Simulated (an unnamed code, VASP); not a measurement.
# CoCuAs2: VASP beside the unnamed code, part 2 of 2

Wanted: the spread between two codes on one cell, functional and k mesh. The cell is invented: As first built, before any earlier steps moved the atoms: it takes the CoNiAs2 structure with some of its atoms replaced by other elements, volume scaled by an estimate. It may not be a known or stable phase. The cell comes out of the VASP series on this material, whose earlier steps may have relaxed, scaled or displaced it; both programs get it as it stands.

VASP 6.6.1 and the unnamed code.

So far: The starting structure; VASP: relaxation of cell and atoms, PBE, DFT+U.

### Step 3. The unnamed code: relaxation of cell and atoms, PBE, DFT+U

Level of this step: the unnamed code beside VASP: Kohn-Sham DFT, plane waves, PBE, DFT+U (unnamed code).

The unnamed code runs on its default PAW (the set named soft_2) files.

The same cell, functional, mesh and smearing now go to the unnamed code, which takes its cutoff from its data sets.

Input file input.yaml:

```yaml
crystal:
  lattice:
    - [3.7778510111, 0.0, 0.0]
    - [-1.8889255055, 3.2717150692, 0.0]
    - [0.0, 0.0, 5.001936443]
  atoms:
    - { symbol: As, position: [0.66666667, 0.33333333, 0.2864302301] }
    - { symbol: As, position: [0.33333333, 0.66666667, 0.7135697699] }
    - { symbol: Cu, position: [0.0, 0.0, 0.0], spin: 0.6 }
    - { symbol: Co, position: [0.0, 0.0, 0.5], spin: -2.0 }
hamiltonian:
  xc: pbe
  pseudopotentials: { kind: paw }
  hubbard:
    sites:
      - { species: Cu, l: d, u_eff: 5.0 }
      - { species: Co, l: d, u_eff: 4.5 }
magnetization:
  spin_polarized: true
kpoints:
  mp_grid: { grid: [6, 6, 4] }
scf:
  occupations: { method: gaussian, width: 0.05 }
relax:
  f_tol: 0.01
  max_steps: 60
  cell: { stress_tol: 0.05 }
output:
  forces: true
  stress: true
  write_density: true
  write_potential: true
  elf: true
  volumetric_format: npy
```

On the command line:

```console
$ dft run input.yaml --threads 4 --pin off --max-ram 9216MiB --backend cpu --events-out ev --progress --plain --runs-dir out
```

Numbers of over 12 decimals in the logs are rounded to 6 here.

Output:

```text
As: projections on atomic orbitals take those of the free atom [Ar] 3d10 4s2 4p3, of charge +0.00 (hamiltonian.pseudopotentials.projection_atoms); the dataset's partial waves leave at most 1.7e-6 of an orbital's norm unspanned inside its sphere
Cu: projections on atomic orbitals take those of the free atom [Ne] 3s2 3p6 3d10 4s1, of charge +0.00 (hamiltonian.pseudopotentials.projection_atoms); the dataset's partial waves leave at most 2.0e-6 of an orbital's norm unspanned inside its sphere
Co: projections on atomic orbitals take those of the free atom [Ne] 3s2 3p6 3d7 4s2, of charge +0.00 (hamiltonian.pseudopotentials.projection_atoms); the dataset's partial waves leave at most 1.4e-6 of an orbital's norm unspanned inside its sphere
Engine: dft, x86_64-unknown-linux-gnu
Pseudopotentials: kind: paw
Pseudopotential: As, paw, valence charge 15, recommended cutoff 420 eV (normal), As.paw
Pseudopotential: Cu, paw, valence charge 19, recommended cutoff 420 eV (normal), Cu.paw
Pseudopotential: Co, paw, valence charge 17, recommended cutoff 420 eV (normal), Co.paw
Functional definition: PBE
  parameter kappa = 0.804
  parameter beta = 0.066725
  exchange = pbe_x(kappa = kappa, mu = beta*pi^2/3)
  correlation = pbe_c(beta = beta)
Crystal: 4 atoms, lattice volume = 61.824 Å³
Basis set: ecut = 420 eV, 1229 PW (Γ), exchange–correlation on 54×54×72 points (8 copies of the dense FFT grid, shifted against one another)
Bands: 42, of which v1, the nominal top of the filled ones, is band 33 counted from 1 (32 counted from 0)
Symmetry: 12 space group operations
Space group: P-3m1 (ITA 164), of the structure as read, at distance tolerance 4.0e-5 Å
Magnetic group: BNS 164.85 (UNI 1315), of the structure as read, at distance tolerance 4.0e-5 Å
k-points: 24 of 144
Non-local potential: As, projectors of the file, l = 0: 2, l = 1: 2, l = 2: 3, l = 3: 1
Non-local potential: Cu, projectors of the file, l = 0: 3, l = 1: 2, l = 2: 3, l = 3: 1
Non-local potential: Co, projectors of the file, l = 0: 3, l = 1: 2, l = 2: 3, l = 3: 1
PAW form: soft (Blöchl's): semilocal exchange-correlation on the pseudo side does not see the compensation charge
PAW one-centre angular grid: As, 590 points (default); XC on 64 Gauss nodes
PAW one-centre angular grid: Cu, 590 points (default); XC on 64 Gauss nodes
PAW one-centre angular grid: Co, 590 points (default); XC on 64 Gauss nodes
Initial density: superposition of atomic densities (chi_scale 0.1, normalization cell)
Starting moments: Σ|m| = 2.6 μB on 2 of 4 sites
Initial wavefunctions: pseudopotential atomic-orbital guess
Functional: x = pbe(κ = 0.804, μ = 0.219515), c = pbe(β = 0.066725)
SCF iter   1: F=—  HF=-21462.918490 eV  |F-HF|=—  |Δ(HF+E_count)|=         —  Δρ=1.96e-1 (↑1.96e-1 ↓8.52e-2)  dr2=4.21e1  dr2_m=3.28e0  M=-0.378 μB ∫|m|=0.781 μB  β_m=0.30  ethr=3.10e-3  ⟨swp⟩=5.6  Hψ=6920  notcnv=0  defer=8
preconditioner: auto → Kerker (q_TF=auto, 2.758 Å⁻¹)  [metal: Δε(μ)=0.015 eV  Ē_g=10.232 eV  σ=0.050 eV  W_gap=0.17  n_scr=22 (ndim 8)  ℏωp=25.9 eV  f_vac=0.000  D(μ)=3.92/eV (n_scr^D=40)]
spin=Collinear: Kerker preconditioning applied to the charge; magnetization (m = ρ↑ − ρ↓) channel mixes plain (no charge-response kernel on spin).
SCF iter   2: F=—  HF=-21461.121523 eV  |F-HF|=—  |Δ(HF+E_count)|=    1.80e0  Δρ=7.17e-2 (↑5.88e-2 ↓7.17e-2)  dr2=4.44e0  dr2_m=6.49e-2  M=-1.056 μB ∫|m|=1.655 μB  β_m=0.30  ethr=3.10e-3  ⟨swp⟩=3.4  Hψ=4554  notcnv=0  defer=164
preconditioner: auto → Resta (q_TF=auto, 2.758 Å⁻¹)  ε∞=7.1  [insulator: Δε(μ)=0.054 eV  Ē_g=10.443 eV  σ=0.050 eV  W_gap=0.53  n_scr=22 (ndim 8)  ℏωp=25.9 eV  f_vac=0.000  D(μ)=1.56/eV (n_scr^D=8)  ε∞_Penn≈7.1]
spin=Collinear: Resta preconditioning applied to the charge; magnetization (m = ρ↑ − ρ↓) channel mixes plain (no charge-response kernel on spin).
SCF iter   3: F=—  HF=-21460.294986 eV  |F-HF|=—  |Δ(HF+E_count)|=   8.27e-1  Δρ=4.00e-2 (↑4.00e-2 ↓1.91e-2)  dr2=2.07e0  dr2_m=3.46e-1  M=-0.803 μB ∫|m|=1.273 μB  β_m=0.30  ethr=3.10e-3  ⟨swp⟩=2.9  Hψ=4369  notcnv=0  defer=168
SCF iter   4: F=—  HF=-21460.100007 eV  |F-HF|=—  |Δ(HF+E_count)|=   1.95e-1  Δρ=2.77e-2 (↑2.09e-2 ↓2.77e-2)  dr2=7.21e-1  dr2_m=4.09e-2  M=-1.011 μB ∫|m|=1.467 μB  β_m=0.30  ethr=3.10e-3  ⟨swp⟩=2.1  Hψ=3051  notcnv=0  defer=169
SCF iter   5: F=—  HF=-21460.169426 eV  |F-HF|=—  |Δ(HF+E_count)|=   6.94e-2  Δρ=2.22e-2 (↑1.86e-2 ↓2.22e-2)  dr2=8.82e-1  dr2_m=1.99e-2  M=-0.991 μB ∫|m|=1.526 μB  β_m=0.30  ethr=1.09e-3  ⟨swp⟩=2.5  Hψ=2712  notcnv=0  defer=169
Mixer restart at iter 5: flushing history
spin-set hold released at iteration 5 (site moments contracting): the magnetisation degrees of freedom join the quasi-Newton model from the next iteration; the mixer history was flushed
SCF iter   6: F=—  HF=-21460.199354 eV  |F-HF|=—  |Δ(HF+E_count)|=   2.99e-2  Δρ=1.70e-2 (↑1.70e-2 ↓5.52e-3)  dr2=9.93e-2  dr2_m=4.32e-2  M=-0.901 μB ∫|m|=1.410 μB  β_m=0.30  ethr=1.09e-3  ⟨swp⟩=2.3  Hψ=2734  notcnv=0  defer=180
SCF iter   7: F=—  HF=-21460.798612 eV  |F-HF|=—  |Δ(HF+E_count)|=         —  Δρ=2.33e-2 (↑2.33e-2 ↓4.27e-3)  dr2=1.16e-1  dr2_m=8.47e-2  M=-0.787 μB ∫|m|=1.484 μB  β_m=1.00  ethr=1.50e-4  ⟨swp⟩=2.9  Hψ=3685  notcnv=0  defer=180
[...]
SCF iter   3: F=-21460.426717 eV  HF=-21460.426717 eV  |F-HF|=3.05e-9  |Δ(HF+E_count)|=   4.23e-8  Δρ=1.55e-6 (↑1.55e-6 ↓1.28e-6)  dr2=3.36e-9  dr2_m=5.92e-11  M=-1.044 μB ∫|m|=1.950 μB  ethr=1.52e-10  ⟨swp⟩=1.0  Hψ=5280  notcnv=0
iter 1 solved again at ethr=1.00e-12 eV; its pass at ethr=1.52e-6 eV (dr2=3.45e-10 eV) is discarded
SCF iter   1: F=—  HF=-21460.426717 eV  |F-HF|=—  |Δ(HF+E_count)|=         —  Δρ=6.70e-7 (↑6.70e-7 ↓4.86e-7)  dr2=3.45e-10  dr2_m=9.64e-11  M=-1.044 μB ∫|m|=1.950 μB  ethr=1.00e-12  ⟨swp⟩=1.0  Hψ=9130  notcnv=0
spin=Collinear: Kerker preconditioning applied to the charge; magnetization (m = ρ↑ − ρ↓) channel mixes plain (no charge-response kernel on spin).
SCF iter   2: F=—  HF=-21460.791738 eV  |F-HF|=—  |Δ(HF+E_count)|=   3.65e-1  Δρ=4.20e-2 (↑3.92e-2 ↓4.20e-2)  dr2=3.52e0  dr2_m=6.82e-3  M=-1.230 μB ∫|m|=2.033 μB  ethr=1.52e-6  ⟨swp⟩=1.2  Hψ=10340  notcnv=0
SCF iter   3: F=—  HF=-21460.435455 eV  |F-HF|=—  |Δ(HF+E_count)|=   3.56e-1  Δρ=6.08e-3 (↑6.08e-3 ↓6.02e-3)  dr2=8.64e-2  dr2_m=1.89e-4  M=-1.070 μB ∫|m|=1.950 μB  ethr=1.52e-6  ⟨swp⟩=1.7  Hψ=6738  notcnv=0
SCF iter   4: F=—  HF=-21460.427042 eV  |F-HF|=—  |Δ(HF+E_count)|=   8.41e-3  Δρ=1.59e-3 (↑1.59e-3 ↓1.08e-3)  dr2=4.32e-3  dr2_m=5.12e-5  M=-1.052 μB ∫|m|=1.944 μB  ethr=1.52e-6  ⟨swp⟩=1.0  Hψ=6407  notcnv=0
SCF iter   5: F=—  HF=-21460.426760 eV  |F-HF|=—  |Δ(HF+E_count)|=   2.82e-4  Δρ=4.54e-4 (↑4.10e-4 ↓4.54e-4)  dr2=3.76e-4  dr2_m=8.25e-7  M=-1.045 μB ∫|m|=1.951 μB  ethr=1.52e-6  ⟨swp⟩=1.0  Hψ=4485  notcnv=0
iter 1 solved again at ethr=1.00e-12 eV; its pass at ethr=1.52e-6 eV (dr2=3.45e-10 eV) is discarded
SCF iter   1: F=—  HF=-21460.426717 eV  |F-HF|=—  |Δ(HF+E_count)|=         —  Δρ=6.70e-7 (↑6.70e-7 ↓4.86e-7)  dr2=3.45e-10  dr2_m=9.64e-11  M=-1.044 μB ∫|m|=1.950 μB  ethr=1.00e-12  ⟨swp⟩=1.0  Hψ=9130  notcnv=0
spin=Collinear: Kerker preconditioning applied to the charge; magnetization (m = ρ↑ − ρ↓) channel mixes plain (no charge-response kernel on spin).
SCF iter   2: F=—  HF=-21470.446497 eV  |F-HF|=—  |Δ(HF+E_count)|=    1.00e1  Δρ=3.10e-1 (↑3.10e-1 ↓1.00e-1)  dr2=8.98e1  dr2_m=6.99e0  M=-0.122 μB ∫|m|=0.422 μB  ethr=1.52e-6  ⟨swp⟩=1.3  Hψ=11826  notcnv=0
SCF iter   3: F=—  HF=-21460.606424 eV  |F-HF|=—  |Δ(HF+E_count)|=    9.84e0  Δρ=3.58e-2 (↑3.58e-2 ↓2.58e-2)  dr2=2.18e0  dr2_m=1.71e-2  M=-1.278 μB ∫|m|=2.119 μB  ethr=1.75e-5  ⟨swp⟩=1.0  Hψ=7894  notcnv=0
SCF iter   4: F=—  HF=-21460.382823 eV  |F-HF|=—  |Δ(HF+E_count)|=   2.24e-1  Δρ=1.66e-3 (↑1.01e-3 ↓1.66e-3)  dr2=9.69e-4  dr2_m=7.74e-4  M=-1.342 μB ∫|m|=2.082 μB  ethr=1.92e-6  ⟨swp⟩=1.0  Hψ=6523  notcnv=0
a single-point calculation of the run's input, under the relaxation's own `scf.mixing.negative_modes` where the relaxation goes by `scf.lower_state_search: light` itself or types `scf.max_iter`, was made at the relaxed geometry, from the atoms, in 37 SCF iterations in all. It converged +0.0 meV from the relaxation's final energy, with moments (0.11, 0.11, 0.02, -1.45 Bohr magnetons, atom by atom), which does not count as lower, and the relaxation's result stands. No further magnetic order was relaxed to its end, and one can end lower (see `relax.adjacent_minimum`).
SCF converged after 10 iterations
Magnetization: -1.0441 μB (32.4779 up, 33.5221 down)
Absolute magnetization: 1.9542 μB (∫|ρ↑−ρ↓|, with the PAW one-centre terms)
Spin contamination: 0.4229 ħ² per cell (⟨S²⟩ above its minimum at these occupations)
Per-site moments (μB) at R_I (Å): [(0.107653, 1.032190), (0.107653, 1.032190), (0.020980, 1.031160), (-1.449591, 1.031160)]
Free energy (F): -21460.426717 eV
Harris-Foulkes:  -21460.426717 eV  (|F-HF|=1.46e-11)
Internal energy: -21460.425045 eV  (E = F + TS)
E sigma→0 (E₀):  -21460.425881 eV
Entropy (-TS):   -0.001673 eV (-0.418 meV/atom)
Fermi energy:    12.638834 eV
--- Per-component energies (eV) ---
  E_band       = -1180.220461
  E_kinetic    = 957.693991
  E_local      = -11353.507307  (includes V_loc(G=0)·N_el)
  E_nonlocal   = -477.992843
  E_hartree    = 5353.661114
  E_xc         = -404.253245
  E_vxc        = -475.646325  (∫ρ·V_xc dr)
  E_hubbard    = 2.203839  (on-site DFT+U / exact-exchange correction)
  E_vhub       = -37.752673  (the Hubbard potential's part of the band-sum identity)
  E_paw        = -6862.019597  (= ΣΔE_a)
  E_vpaw       = -500.337816  (= ΣTr[D̂ρ^β])
  E_aug_tail   = 0.000371  (compensation charges beyond the density's cutoff)
  E_ewald      = -8676.211368
  E_smearing   = -0.001673  (= −TS)
  E_closure    = 0.000000  (closes the sum)
  Σ components = -21460.426717   (vs F -21460.426717, Δ=0.00e0)
--- Forces (eV/Å), atoms counted from 1 ---
  atom   1  As     0.00000000     0.00000000    -0.00021790
  atom   2  As    -0.00000000    -0.00000000     0.00021790
  atom   3  Cu     0.00000000     0.00000000     0.00000000
  atom   4  Co     0.00000000    -0.00000000     0.00000000
  max |Σ_I F_I| component: 1.45e-19 eV/Å
--- Stress (GPa, compression-positive) ---
        0.019463      -0.000000       0.000000
       -0.000000       0.019463       0.000000
        0.000000       0.000000      -0.005514
  P = ⅓ Tr σ = 0.0111 GPa (0.111 kbar)
--- Band table (eV; the first three rows and the last of 48) ---
  k-point 0 ↑: bands = [... 29 lower, 12.3697, 12.3697, 12.9604, 12.9604, 14.8559, 16.3964, 16.3964, 16.6425, ... 5 higher]
  k-point 1 ↑: bands = [... 29 lower, 11.9001, 11.9001, 13.4976, 13.4976, 13.8174, 16.5096, 16.5096, 16.8254, ... 5 higher]
  k-point 2 ↑: bands = [... 29 lower, 11.6341, 11.6341, 12.4415, 13.8304, 13.8304, 16.6642, 16.6642, 18.1439, ... 5 higher]
  k-point 23 ↓: bands = [... 29 lower, 9.3872, 9.5970, 9.5970, 10.4178, 10.4178, 15.9877, 15.9877, 19.7741, ... 5 higher]
--- Relaxed structure (9 steps of the walk, 8 accepted, 1 SCFs on fresh bases) ---
  F+E_penalty+E_count = -21460.42671733 eV   max|allowed force component| = 2.179e-4 eV/Å   (the final SCF, on the basis selected at the relaxed cell)
  cell:  # Å, volume = 65.3006 Å³
    - [3.883535, -2.9675064874429455e-11, -3.329700007609833e-18]
    - [-1.941768, 3.363240, 3.3297000076392155e-18]
    - [-4.40857711251861e-18, 2.5452931827456832e-18, 4.999565]
  atoms:
    - { symbol: As, position: [0.666667, 0.333333, 0.277799] }
    - { symbol: As, position: [0.333333, 0.666667, 0.722201] }
    - { symbol: Cu, position: [0, 0, 0] }
    - { symbol: Co, position: [0, 0.0, 0.5] }
```

Run time: 38 s. Hardware: 4 threads of AMD EPYC 9R14 (Zen 4), shared host; peak memory 0.92 GiB.

### Step 4. Comparison

Known differences besides the PAW data sets themselves: U acts on the PAW sphere in VASP and on atomic orbitals in the unnamed code, so only states and trends compare; both relaxations stop at a tolerance, which leaves soft axes loose, and VASP keeps its plane-wave basis; the data sets hold 66 valence electrons in the unnamed code (default PAW (the set named soft_2) files) and 30 in VASP; the cutoff is 420 eV in the unnamed code and 400 eV in VASP; the unnamed code adds a Pulay correction to the stress that steers its cell, VASP none; site moments are counted in spheres of each program's own size. Total energies have different zeros and are not compared.

Compared:

```tsv
quantity	unnamed code	VASP	difference
volume (Å³)	65.30	61.86	+5.57 %
edge a after relaxation, in the typed setting (Å)	3.884	3.779	+2.78 %
edge c after relaxation, in the typed setting (Å)	5.000	5.003	-0.07 %
total moment (μB)	-1.04	-1.00	-0.05
moment on Co4 (μB)	-1.45	-1.33	-0.12
moment on As1 (μB)	0.11	0.09	+0.02
moment on As2 (μB)	0.11	0.09	+0.02
```

The walks stopped with 0.01 GPa left in the unnamed code and -0.05 GPa in VASP; each walk ends within a tolerance, so the volume difference is uncertain by about these residues over the bulk modulus, most in soft cells.

### Step 5. Summary of results

```yaml
difference_in_moment_on_co4_relaxation_of_cell_and_atoms_pbe_dft_u: -0.12 μB
difference_in_volume_relaxation_of_cell_and_atoms_pbe_dft_u: +5.6 %
```

**Reading.** The difference in moment on Co4 is -0.12 μB (relaxation of cell and atoms, PBE, DFT+U). Among the rows given in per cent, the largest difference of the relaxation of cell and atoms, PBE, DFT+U pair is in volume, +5.6 %. How closely two codes agree says nothing of how well the functional describes the real material.

[Lines on the potential files, build, host, timing and source positions are cut from VASP's logs without a mark.]

[Logs are printed without paths, hosts, clocks, repeated set-up lines and the standing remarks that a program may print on its own settings, such as how far it seeks lower states.]

[Hosts, paths, dates, database ids (printed as entryN), source tags and the programs' standing remarks are cut or masked in the printed files.]
